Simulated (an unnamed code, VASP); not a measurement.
# ZrSiS in two plane-wave programs, part 2 of 2

Aim: how closely do two programs agree when they are given the same cell, functional and k mesh? The cell is taken from a series of runs on this material, whose earlier steps may have relaxed, scaled, displaced or heated it; both programs get it as it stands.

VASP 6.6.1 and the unnamed code.

So far: Starting point; the unnamed code: relaxation of cell and atoms, PBEsol with D3(BJ); VASP: relaxation of cell and atoms, PBEsol with D3(BJ).

### Step 4. Differences

Known differences besides the potentials themselves: the cutoff is 420 eV in the unnamed code and 500 eV in VASP; the unnamed code makes its cores anew for this functional, VASP keeps those of its PBE data sets; the unnamed code adds a Pulay correction to the stress that steers its cell, VASP none. Total energies have different zeros and are not compared.

Compared:

```tsv
quantity	unnamed code	VASP	difference
volume (Å³)	96.30	96.42	-0.12 %
edge a after relaxation, in the typed setting (Å)	3.483	3.484	-0.04 %
edge c after relaxation, in the typed setting (Å)	7.939	7.942	-0.05 %
```

### Step 5. VASP: zone-centre phonons, PBEsol with D3(BJ)

Second derivatives magnify differences that forces hide, and they need a tight electronic threshold.

Contents of INCAR:

```
SYSTEM = ZrSiS
PREC = Accurate
ENCUT = 500
EDIFF = 1E-08
NELM = 120
ISMEAR = 1
SIGMA = 0.15
LREAL = .FALSE.
ALGO = Normal
GGA = PS
IVDW = 12
NBANDS = 28
LASPH = .TRUE.
LORBIT = 11
LWAVE = .FALSE.
LCHARG = .FALSE.
ISIF = 2
IBRION = 6
NFREE = 2
POTIM = 0.015
NSW = 1
GGA_COMPAT = .FALSE.
KPAR = 2
```

Contents of POSCAR:

```
ZrSiS
1.0
    3.4828762688      0.0000000000      0.0000000000
    0.0000000000      3.4828762688      0.0000000000
    0.0000000000      0.0000000000      7.9385917994
Zr Si S
2 2 2
Direct
    0.0000000000      0.5000000000      0.2718266301
    0.5000000000      0.0000000000      0.7281733699
    0.0000000000      0.0000000000      0.0000000000
    0.5000000000      0.5000000000      0.0000000000
    0.0000000000      0.5000000000      0.6193372458
    0.5000000000      0.0000000000      0.3806627542
```

Contents of KPOINTS:

```
Automatic mesh
0
Gamma
10 10 4
0 0 0
```

Potentials, in the order of the species: Zr_sv, Si and S (PBE family, release 64).

Run with:

```
mpirun -np 2 vasp_std
```

Numbers of over 12 decimals in the logs are rounded to 6 here.

The log of the run:

```text
[banner, memory and clock lines left out]
running    2 mpi-ranks, on    1 nodes
[...]
[... a notice as in an earlier step ...]

 LDA part: xc-table for (Slater+PW92), standard interpolation
 POSCAR, INCAR and KPOINTS ok, starting setup
[...]
entering main loop
       N       E                     dE             d eps       ncg     rms          rms(c)
DAV:   1     0.321439423601E+03    0.32144E+03   -0.21547E+04  3528   0.143E+03
DAV:   2    -0.216872072561E+02   -0.34313E+03   -0.33534E+03  4332   0.367E+02
DAV:   3    -0.475558285602E+02   -0.25869E+02   -0.25558E+02  5868   0.815E+01
DAV:   4    -0.490069771146E+02   -0.14511E+01   -0.14488E+01  4960   0.180E+01
[...]
DAV:  15    -0.463893862843E+02    0.23025E-07   -0.10430E-08  2728   0.566E-04    0.331E-04
DAV:  16    -0.463893862523E+02    0.31936E-07   -0.36221E-09  2480   0.372E-04    0.131E-04
DAV:  17    -0.463893862534E+02   -0.10500E-08   -0.77438E-10  2464   0.193E-04
   1 F= -.49184107E+02 E0= -.49184055E+02  d E =-.156558E-03
[... from here on, the cycles between the ionic steps are left out ...]
   2 F= -.49182771E+02 E0= -.49182728E+02  d E =-.128993E-03
   3 F= -.49182771E+02 E0= -.49182728E+02  d E =-.128994E-03
   5 F= -.49182204E+02 E0= -.49182144E+02  d E =-.180557E-03
   6 F= -.49183072E+02 E0= -.49183033E+02  d E =-.118539E-03
   7 F= -.49183072E+02 E0= -.49183033E+02  d E =-.118541E-03
   8 F= -.49182966E+02 E0= -.49182918E+02  d E =-.143747E-03
   9 F= -.49182966E+02 E0= -.49182918E+02  d E =-.143737E-03
  10 F= -.49182987E+02 E0= -.49182934E+02  d E =-.157366E-03
  11 F= -.49182987E+02 E0= -.49182934E+02  d E =-.157365E-03
  12 F= -.49183073E+02 E0= -.49182960E+02  d E =-.340730E-03
  13 F= -.49183087E+02 E0= -.49183100E+02  d E =0.398702E-04
 Finite differences progress:
  Degree of freedom:   6/  6
  Displacement:        2/  2
  Total:              12/ 12
```

From OUTCAR (step 5):

```text
 Edisp (eV)   -2.79479

  FREE ENERGIE OF THE ION-ELECTRON SYSTEM (eV)
  ---------------------------------------------------
  free  energy   TOTEN  =       -49.1830868385 eV

  energy  without entropy=      -49.1831267087  energy(sigma->0) =      -49.18310013

[... 1 part as in an earlier step ...]

[... 1 further part left out ...]
[key lines of the parts left out:]
E-fermi :  10.5325
```

The last energy, forces, stress and levels in OUTCAR belong to the last displaced cell, not to the cell of POSCAR.

Levels, forces or a CONTCAR printed for this step are those of its last displaced cell, not of the structure at rest.

### Step 6. The unnamed code: zone-centre phonons, PBEsol with D3(BJ)

The same cell, functional, mesh and smearing now go to the unnamed code, which takes its cutoff from its data sets.

The cell is taken from a series of runs on this material, whose earlier steps may have relaxed, scaled, displaced or heated it; both programs get it as it stands.

Contents of input.yaml:

```yaml
crystal:
  lattice:
    - [3.4828762688, 0.0, 0.0]
    - [0.0, 3.4828762688, 0.0]
    - [0.0, 0.0, 7.9385917994]
  atoms:
    - { symbol: Zr, position: [0.0, 0.5, 0.2718266301] }
    - { symbol: Zr, position: [0.5, 0.0, 0.7281733699] }
    - { symbol: Si, position: [0.0, 0.0, 0.0] }
    - { symbol: Si, position: [0.5, 0.5, 0.0] }
    - { symbol: S, position: [0.0, 0.5, 0.6193372458] }
    - { symbol: S, position: [0.5, 0.0, 0.3806627542] }
kpoints:
  mp_grid: { grid: [10, 10, 4] }
hamiltonian:
  xc: pbesol
  dispersion: d3bj
scf:
  occupations: { method: methfessel_paxton, width: 0.15 }
output:
  eigenvalues: true
phonons:
  method: dfpt
```

Run with:

```
dft run input.yaml --threads 16 --pin off --max-ram 61440MiB --backend cuda --events-out ev --progress --plain --runs-dir out
```

The log of the run:

```text
zone centre: on kpoints.mp_grid the ground state, and the responses unless they are solved on pairs of k-points, stand on 108 of the mesh's 400 k-points, reduced under 4 symmetry operations, with k and −k counted as one. Each operation leaves every solved displacement unchanged or reverses it
[...]
GPU FFT provider: cuFFT
GPU libraries: cuBLAS 13.8.1, cuFFT 12.4.0, cuSOLVER 12.3.2
[...]
ASR residual per site (eV/Å²): 2.62e-5 2.62e-5 1.27e-5 1.27e-5 6.32e-5 6.32e-5
  Γ frequencies (cm⁻¹): 0.00 0.00 0.00 135.69 135.69 202.74 202.74 222.63 292.27 303.60 308.38 308.38 308.71 338.20 338.20 359.49 382.91 382.91
  non-analytic LO–TO correction: not included (Born effective charges unavailable; polar crystals: no LO–TO splitting at Γ)
[key lines of the parts left out:]
SCF converged after 9 iterations
Free energy (F): -11280.845885 eV
Fermi energy:    13.613819 eV
```

The job ended after 5.4 s (1 × NVIDIA GB200 with 16 threads of Arm Neoverse V2, shared host; peak memory 2.6 GiB).

### Step 7. Side by side

What differs besides the data sets and the points named for the pairs above, as far as they apply: the unnamed code takes the dispersion share of the force constants at frozen C6 weights, VASP differentiates the full forces; VASP uses finite displacements, the unnamed code perturbation theory. Total energies have different zeros and are not compared.

Compared:

```tsv
quantity	unnamed code	VASP	difference
optical mode 1 to 2 (cm⁻¹)	135.7	135.9	-0.12 %
optical mode 3 to 4 (cm⁻¹)	202.7	203.1	-0.19 %
optical mode 5 (cm⁻¹)	222.6	223.1	-0.23 %
optical mode 6 (cm⁻¹)	292.3	292.4	-0.03 %
optical mode 7 (cm⁻¹)	303.6	303.9	-0.10 %
optical mode 8 to 9 (cm⁻¹)	308.4	309.2	-0.27 %
optical mode 10 (cm⁻¹)	308.7	309.4	-0.21 %
optical mode 11 to 12 (cm⁻¹)	338.2	339.1	-0.26 %
optical mode 13 (cm⁻¹)	359.5	360.4	-0.24 %
optical mode 14 to 15 (cm⁻¹)	382.9	383.9	-0.25 %
```

Modes are paired by rising frequency, not by their patterns, so a pair may set unlike modes beside each other; they are those without the splitting of longitudinal modes.

### Step 8. What came out

```
difference in volume (relaxation of cell and atoms, PBEsol with D3(BJ))                                                          : -0.12 %
r.m.s. difference of the optical zone-centre modes, each program's sorted by frequency (zone-centre phonons, PBEsol with D3(BJ)) : 0.68 cm⁻¹
```

**Reading.** The difference in volume is -0.12 % (relaxation of cell and atoms, PBEsol with D3(BJ)), within the 1.2 % picked in this series as the mark of a large difference, as far as the stopping tolerances let one tell. How closely two codes agree says nothing of how well the functional describes the real material.

[Lines on the potential files, build, host, timing and source positions are cut from VASP's logs without a mark.]

[Logs are printed without paths, hosts, clocks, repeated set-up lines and the standing remarks that a program may print on its own settings, such as how far it seeks lower states.]

[Hosts, paths, dates, database ids (printed as entryN), source tags and the programs' standing remarks are cut or masked in the printed files.]

[VASP runs that did not converge can be left out without a line of their own.]
